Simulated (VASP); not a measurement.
# ZnF₂: relaxation of the cell

ZnF₂, P4_2/mnm (no. 136), 6 atoms in the cell. LDA; PAW potentials Zn, F (LDA set).

## Input

INCAR.step1:
```
SYSTEM = ZnF2
ALGO = Normal ; EDIFF = 1E-8
EDIFFG = -0.005 ; ENCUT = 720
GGA = CA ; IBRION = 2
ISIF = 3 ; ISMEAR = 0
KPAR = 4 ; LASPH = .TRUE.
LCHARG = .FALSE. ; LREAL = .FALSE.
LWAVE = .FALSE. ; NELM = 120
NSW = 60 ; PREC = Accurate
SIGMA = 0.02
```

INCAR.step2, as INCAR.step1 but for:
```
- EDIFFG = -0.005
- IBRION = 2
+ EDIFFG = -0.001
+ IBRION = 1
```

KPOINTS:
```
k-points
0
Gamma
  8 8 10
```

POSCAR.step1:
```
ZnF2
1.0
    4.7048000000      0.0000000000      0.0000000000
    0.0000000000      4.7048000000      0.0000000000
    0.0000000000      0.0000000000      3.1338000000
Zn F
2 4
Direct
    0.5000000000      0.5000000000      0.5000000000
    0.0000000000      0.0000000000      0.0000000000
    0.8024000000      0.1976000000      0.5000000000
    0.6976000000      0.6976000000      0.0000000000
    0.1976000000      0.8024000000      0.5000000000
    0.3024000000      0.3024000000      0.0000000000
```

Commands (each step's output is kept before the next begins):
```
cat potpaw_LDA.64/Zn/POTCAR potpaw_LDA.64/F/POTCAR > POTCAR
cp INCAR.step1 INCAR
cp POSCAR.step1 POSCAR
mpirun -np 4 vasp_std > vasp.out
cp CONTCAR POSCAR
cp INCAR.step2 INCAR
mpirun -np 4 vasp_std > vasp.out
```

## Result

- Volume (A^3): 66.508
- Pressure left (GPa): 0.01
- Ionic steps: 11
- SCF steps in all: 107

Ionic steps (each pass sets up its plane waves anew for its first cell):

| Pass | Step | Energy (eV) | Largest force (eV/A) | Volume (A^3/atom) | Pressure (GPa) | SCF steps |
|---|---|---|---|---|---|---|
| 1 | 1 | -27.01649 | 0.1045 | 11.5612 | -5.23 | 17 |
| 1 | 2 | -27.05870 | 0.0279 | 10.9406 | 2.05 | 12 |
| 1 | 3 | -27.06478 | 0.0109 | 11.0967 | -0.02 | 10 |
| 1 | 4 | -27.06476 | 0.0086 | 11.0876 | 0.11 | 7 |
| 1 | 5 | -27.06496 | 0.0095 | 11.0991 | -0.06 | 8 |
| 1 | 6 | -27.06502 | 0.0102 | 11.1090 | -0.20 | 8 |
| 1 | 7 | -27.06515 | 0.0047 | 11.0968 | -0.06 | 8 |
| 1 | 8 | -27.06517 | 0.0011 | 11.0888 | 0.02 | 8 |
| 2 | 9 | -27.05679 | 0.0012 | 11.0888 | -0.06 | 17 |
| 2 | 10 | -27.05679 | 0.0002 | 11.0825 | 0.03 | 6 |
| 2 | 11 | -27.05680 | 0.0003 | 11.0847 | 0.01 | 6 |

The volume after each pass is 11.0888, 11.0847 A^3/atom.

VASP 6.6.1 took 267 s on 4 cores (Intel Xeon 6975P-C (Granite Rapids)), a shared host.
